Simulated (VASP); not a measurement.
# CuPd (Pm-3m) in VASP: notebook

The runs below take CuPd through electric field gradients, with PBEsol.

All numbers are computed with VASP 6.6.1; they aren't measurements. Logs are shortened: lines on timing, memory, paths and dates and some standing lists are left out, and cuts for length are marked.

**1. Starting point**

The structure is cubic, space group Pm-3m (No. 221). Conventional cell: a = 2.988 Å, b = 2.988 Å, c = 2.988 Å, α = 90.00°, β = 90.00°, γ = 90.00°. Cu (site symmetry m-3m) is surrounded by 8 Pd at 2.59 Å. Around Pd (site symmetry m-3m) lie 8 Cu at 2.59 Å.

**2. Electric field gradients, PBEsol (volume scaled by 0.98, PAW files)**

Contents of INCAR:

```
PREC = Accurate
ENCUT = 520
EDIFF = 1E-8
ISMEAR = -1
SIGMA = 0.05
LREAL = F
LASPH = T
NELM = 80
ALGO = Normal
ISIF = 2
LWAVE = F
LCHARG = F
GGA = PS
LEFG = T
NBANDS = 18
```

Contents of KPOINTS:

```
regular mesh
0
Gamma
  14 14 14
```

Contents of POSCAR:

```
CuPd
1.0
    2.9679457045      0.0000000000      0.0000000000
    0.0000000000      2.9679457045      0.0000000000
    0.0000000000      0.0000000000      2.9679457045
Cu Pd
1 1
Direct
    0.0000000000      0.0000000000      0.0000000000
    0.5000000000      0.5000000000      0.5000000000
```

Potentials or basis: VASP PAW PBE potentials, release 64 (Cu, Pd).

The run is started by

```bash
cat potpaw_PBE.64/Cu/POTCAR potpaw_PBE.64/Pd/POTCAR > POTCAR
mpirun -np 1 vasp_std > vasp.out
```

OUTCAR:

```text
PREC = Accurate
   ENCUT = 520
   EDIFF = 1E-8
   ISMEAR = -1
   LREAL = F
   LASPH = T
   NELM = 80
   ISIF = 2
   GGA = PS

 ion  position               nearest neighbor table
   1  0.000  0.000  0.000-   2 2.57   2 2.57   2 2.57   2 2.57   2 2.57   2 2.57   2 2.57   2 2.57

   2  0.500  0.500  0.500-   1 2.57   1 2.57   1 2.57   1 2.57   1 2.57   1 2.57   1 2.57   1 2.57

  LATTYP: Found a simple cubic cell.
 ALAT       =     2.9679457045

  Lattice vectors:

 A1 = (   2.9679457045,   0.0000000000,   0.0000000000)
 A2 = (   0.0000000000,   2.9679457045,   0.0000000000)
 A3 = (   0.0000000000,   0.0000000000,   2.9679457045)

Analysis of symmetry for initial positions (statically):
=====================================================================
 Subroutine PRICEL returns:
 Original cell was already a primitive cell.

 Routine SETGRP: Setting up the symmetry group for a
 simple cubic supercell.

 Subroutine GETGRP returns: Found 48 space group operations
 (whereof 48 operations were pure point group operations)
 out of a pool of 48 trial point group operations.

The static configuration has the point symmetry O_h .

Analysis of symmetry for dynamics (positions and initial velocities):
=====================================================================
 Subroutine PRICEL returns:
 Original cell was already a primitive cell.

 Routine SETGRP: Setting up the symmetry group for a
 simple cubic supercell.

 Subroutine GETGRP returns: Found 48 space group operations
 (whereof 48 operations were pure point group operations)
 out of a pool of 48 trial point group operations.

The dynamic configuration has the point symmetry O_h .

 Subroutine INISYM returns: Found 48 space group operations
 (whereof 48 operations are pure point group operations),
 and found     1 'primitive' translations

----------------------------------------------------------------------------------------

                                     Primitive cell

  volume of cell :      26.1437

  direct lattice vectors                    reciprocal lattice vectors
     2.967945704  0.000000000  0.000000000     0.336933387  0.000000000  0.000000000
     0.000000000  2.967945704  0.000000000     0.000000000  0.336933387  0.000000000
     0.000000000  0.000000000  2.967945704     0.000000000  0.000000000  0.336933387

  length of vectors
     2.967945704  2.967945704  2.967945704     0.336933387  0.336933387  0.336933387

  position of ions in fractional coordinates (direct lattice)
     0.000000000  0.000000000  0.000000000
     0.500000000  0.500000000  0.500000000

  ion indices of the primitive-cell ions
   primitive index   ion index
                 1           1
                 2           2

----------------------------------------------------------------------------------------

 KPOINTS: regular mesh

Automatic generation of k-mesh.
 Grid dimensions read from file:
 generate k-points for:   14   14   14

 Generating k-lattice:

  Cartesian coordinates                     Fractional coordinates (reciprocal lattice)
     0.024066671  0.000000000  0.000000000     0.071428571  0.000000000  0.000000000
     0.000000000  0.024066671  0.000000000     0.000000000  0.071428571  0.000000000
     0.000000000  0.000000000  0.024066671     0.000000000  0.000000000  0.071428571

  Length of vectors
     0.024066671  0.024066671  0.024066671

  Shift w.r.t. Gamma in fractional coordinates (k-lattice)
     0.000000000  0.000000000  0.000000000

 Subroutine IBZKPT returns following result:
 ===========================================

 Found    120 irreducible k-points:

 Following reciprocal coordinates:
            Coordinates               Weight
  0.000000  0.000000  0.000000      1.000000
  0.071429  0.000000  0.000000      6.000000
  0.142857  0.000000  0.000000      6.000000
  0.214286  0.000000  0.000000      6.000000
  0.285714  0.000000  0.000000      6.000000
  0.357143  0.000000  0.000000      6.000000
[... 16 lines left out ...]
  0.285714  0.214286  0.000000     24.000000
  0.357143  0.214286  0.000000     24.000000
 [... further k-points ...]
   k-points           NKPTS =    120   k-points in BZ     NKDIM =    120   number of bands    NBANDS=     18
   number of dos      NEDOS =    301   number of ions     NIONS =      2
   total plane-waves  NPLWV =  13824
   dimension x,y,z NGX =    24 NGY =   24 NGZ =   24
   dimension x,y,z NGXF=    48 NGYF=   48 NGZF=   48
   ions per type =               1   1
   NGX,Y,Z   is equivalent  to a cutoff of  13.44, 13.44, 13.44 a.u.
   NGXF,Y,Z  is equivalent  to a cutoff of  26.89, 26.89, 26.89 a.u.
 SYSTEM =  unknown system
   PREC   = accura    normal or accurate (medium, high low for compatibility)
   ISTART =      0    job   : 0-new  1-cont  2-samecut
   ICHARG =      2    charge: 1-file 2-atom 10-const
   ISPIN  =      1    spin polarized calculation?
   LNONCOLLINEAR =      F non collinear calculations
   LSORBIT =      F    spin-orbit coupling
   LASPH  =      T    aspherical Exc in radial PAW
   ENCUT  =  520.0 eV  38.22 Ry    6.18 a.u.   5.52  5.52  5.52*2*pi/ulx,y,z
   NELM   =     80;   NELMIN=  2; NELMDL= -5     # of ELM steps
   EDIFF  = 0.1E-07   stopping-criterion for ELM
   LREAL  =      F    real-space projection
   EDIFFG = 0.1E-06   stopping-criterion for IOM
   NSW    =      0    number of steps for IOM
   IBRION =     -1    ionic relax: 0-MD 1-quasi-New 2-CG
   NFREE  =      0    steps in history (QN), initial steepest desc. (CG)
   ISIF   =      2    stress and relaxation
   ISYM   =      2    0-nonsym 1-usesym 2-fastsym
   POTIM  = 0.5000    time-step for ionic-motion
   TEBEG  =    0.0;   TEEND  =   0.0 temperature during run
   PSTRESS=    0.0 pullay stress
   NELECT =      21.0000    total number of electrons
   NUPDOWN=      -1.0000    fix difference up-down
   EMIN   =  10.00;   EMAX   =-10.00  energy-range for DOS
   EFERMI =   0.00;   METHOD = LEGACY
   ISMEAR =    -1;   SIGMA  =   0.05  broadening in eV -4-tet -1-fermi 0-gaus
   EFERMI_NEDOS =   21; number of points for ismear=-14 and -15
   IALGO  =     38    algorithm
   IMIX   =      4    mixing-type and parameters
     AMIX     =   0.40;   BMIX     =  1.00
     AMIX_MAG =   1.60;   BMIX_MAG =  1.00
  volume/ion in A,a.u.               =      13.07        88.21
  Fermi-wavevector in a.u.,A,eV,Ry     =   1.521804  2.875792 31.509550  2.315887
  Thomas-Fermi vector in A             =   2.630469
   LORBIT       =      0    0 simple, 1 ext, 2 COOP (PROOUT), +10 PAW based schemes
   GGA     = PS    functional components
   LHFCALC =     F    Hartree Fock is set to
   AEXX    =    0.0000 exact exchange contribution
   IVDW    =     0    specifies the selected vdW correction
   LEPSILON=     F    determine dielectric tensor
   LRPA    =     F    only Hartree local field effects (RPA)
 non-spin polarized calculation
  energy-cutoff  :      520.00
  volume of cell :       26.14
 maximum number of plane-waves:       739
 NGX is ok and might be reduce to    24
   NGX = 11   NGY = 11   NGZ = 11

 number of electron      21.0000024 magnetization

 Free energy of the ion-electron system (eV)
  ---------------------------------------------------
  ext. energy  EPLUGINS =         0.00000000
  ---------------------------------------------------
  free energy    TOTEN  =       -10.49910035 eV

  energy without entropy =      -10.48619662  energy(sigma->0) =      -10.49264848

 E-fermi :   8.4615     XC(G=0): -13.2508

 val. band max:        8.4460158497   @ k =   0.5000   0.4286   0.0000
 cond. band min:       8.4661716745   @ k =   0.4286   0.4286   0.0000
 fundamental gap:      0.0201558248
 Fermi energy:         8.4615494646

 k-point     1 :       0.0000    0.0000    0.0000
  band No.  band energies     occupation
      1       0.5165      2.00000
      2       3.8209      2.00000
      3       3.8209      2.00000
      4       5.9776      2.00000
      5       5.9776      2.00000
      6       5.9776      2.00000
[... 10 lines left out ...]
     17      25.7602      0.00000
     18      30.6249      0.00000

 k-point     2 :       0.0714    0.0000    0.0000
  band No.  band energies     occupation
      1       0.6165      2.00000
      2       3.8611      2.00000
      3       3.8725      2.00000
      4       5.9765      2.00000
      5       5.9765      2.00000
      6       6.0039      2.00000
[... 10 lines left out ...]
     17      26.2441      0.00000
     18      30.4635      0.00000

 k-point     3 :       0.1429    0.0000    0.0000
  band No.  band energies     occupation
      1       0.9113      2.00000
      2       3.9798      2.00000
      3       4.0170      2.00000
      4       5.9761      2.00000
      5       5.9761      2.00000
      6       6.0813      2.00000
[... 10 lines left out ...]
     17      27.9080      0.00000
     18      30.0810      0.00000

 k-point     4 :       0.2143    0.0000    0.0000
  band No.  band energies     occupation
      1       1.3843      2.00000
      2       4.1707      2.00000
      3       4.2232      2.00000
      4       5.9844      2.00000
      5       5.9844      2.00000
      6       6.2055      2.00000
[... 10 lines left out ...]
     17      29.6928      0.00000
     18      30.2238      0.00000

 k-point     5 :       0.2857    0.0000    0.0000
  band No.  band energies     occupation
      1       2.0044      2.00000
      2       4.4228      2.00000
      3       4.4356      2.00000
      4       6.0131      2.00000
      5       6.0131      2.00000
      6       6.3685      2.00000
[... 10 lines left out ...]
     17      29.2096      0.00000
     18      29.2098      0.00000

 k-point     6 :       0.3571    0.0000    0.0000
  band No.  band energies     occupation
      1       2.7162      2.00000
      2       4.5719      2.00000
      3       4.7165      2.00000
      4       6.0750      2.00000
      5       6.0750      2.00000
      6       6.4181      2.00000
[... 307 lines left out ...]
 k-point    21 :       0.5000    0.1429    0.0000
  band No.  band energies     occupation
      1       4.0158      2.00000
      2       4.1434      2.00000
      3       5.2744      2.00000
      4       5.8039      2.00000
      5       5.8351      2.00000
      6       6.0155      2.00000
[... 10 lines left out ...]
     17      25.1805      0.00000
     18      27.7432      0.00000

 k-point    22 :       0.2143    0.2143    0.0000
  band No.  band energies     occupation
      1       2.1378      2.00000
      2       4.3457      2.00000
      3       4.6986      2.00000
      4       5.5801      2.00000
      5       5.9111      2.00000
      6       6.6527      2.00000
[... 10 lines left out ...]
     17      28.4401      0.00000
     18      29.1221      0.00000

 k-point    23 :       0.2857    0.2143    0.0000
  band No.  band energies     occupation
      1       2.6335      2.00000
      2       4.3966      2.00000
      3       4.9969      2.00000
      4       5.4937      2.00000
      5       5.9507      2.00000
      6       6.3534      2.00000
[... 10 lines left out ...]
     17      28.0695      0.00000
     18      29.5463      0.00000

 k-point    24 :       0.3571    0.2143    0.0000
  band No.  band energies     occupation
      1       3.1479      2.00000
      2       4.3729      2.00000
      3       5.2781      2.00000
      4       5.4600      2.00000
      5       6.0384      2.00000
      6       6.0499      2.00000
[... 10 lines left out ...]
     17      27.5382      0.00000
     18      28.2099      0.00000

 [... further k-points ...]
[... 5 lines left out ...]
  --------------------------------------------------------------------------------------
  -------------------------------------------------------------------------------------
  Total       -0.1558692     -0.1558692     -0.1558692     -0.0000000     -0.0000000     -0.0000000
  in kB       -9.5521933     -9.5521933     -9.5521933     -0.0000000     -0.0000000     -0.0000000
  external PRESSURE =      -9.5521933 kB  Pullay stress =       0.0000000 kB

 VOLUME and BASIS-vectors are now :
 -----------------------------------------------------------------------------
  energy-cutoff  :      520.00
  volume of cell :       26.14
      direct lattice vectors                 reciprocal lattice vectors
     2.967945704  0.000000000  0.000000000     0.336933387  0.000000000  0.000000000
     0.000000000  2.967945704  0.000000000     0.000000000  0.336933387  0.000000000
     0.000000000  0.000000000  2.967945704     0.000000000  0.000000000  0.336933387

 POSITION                                       TOTAL-FORCE (eV/Angst)
 -----------------------------------------------------------------------------------
      0.00000      0.00000      0.00000         0.000000      0.000000      0.000000
      1.48397      1.48397      1.48397         0.000000      0.000000      0.000000
 -----------------------------------------------------------------------------------
    total drift:                                0.000000      0.000000     -0.000000

  FREE ENERGIE OF THE ION-ELECTRON SYSTEM (eV)
  ---------------------------------------------------
  free  energy   TOTEN  =       -10.4991003542 eV

  energy  without entropy=      -10.4861966157  energy(sigma->0) =      -10.49264848

 Electric field gradients (V/A^2)
---------------------------------------------------------------------
 ion       V_xx      V_yy      V_zz      V_xy      V_xz      V_yz
---------------------------------------------------------------------
   1       0.000     0.000     0.000    -0.000     0.000     0.000
   2      -0.000    -0.000     0.000    -0.000    -0.000    -0.000
---------------------------------------------------------------------

 Electric field gradients after diagonalization (V/A^2)
 (convention: |V_zz| > |V_xx| > |V_yy|)
----------------------------------------------------------------------
 ion       V_xx      V_yy      V_zz     asymmetry (V_yy - V_xx)/ V_zz
----------------------------------------------------------------------
   1       0.000     0.000     0.000      -0.454
   2      -0.000    -0.000     0.000       0.059
----------------------------------------------------------------------

           NMR quadrupolar parameters

 Cq : quadrupolar parameter    Cq=e*Q*V_zz/h
 eta: asymmetry parameters     (V_yy - V_xx)/ V_zz
 Q  : nuclear electric quadrupole moment in mb (millibarn)
----------------------------------------------------------------------
 ion       Cq(MHz)       eta       Q (mb)
----------------------------------------------------------------------
   1       0.000      -0.454       1.000
   2       0.000       0.059       1.000
----------------------------------------------------------------------
```

Wall time 18 s (1 thread of Intel Xeon 6975P-C (Granite Rapids), shared host); peak memory 0.18 GiB.

Results:

```yaml
Free_energy: -10.4991 eV
Pressure: -1.0 GPa
Band_gap_on_the_k_mesh: none (metal or under the smearing width)
```

Electric field gradients, principal values (V/Å²):
```csv
atom,Vxx,Vyy,Vzz
1 Cu,0.000,0.000,0.000
2 Pd,0.000,0.000,0.000
```

Caveat: the PAW data sets were made with another functional, which shifts forces and pressure a little.

(Continued in part 2 of 3.)
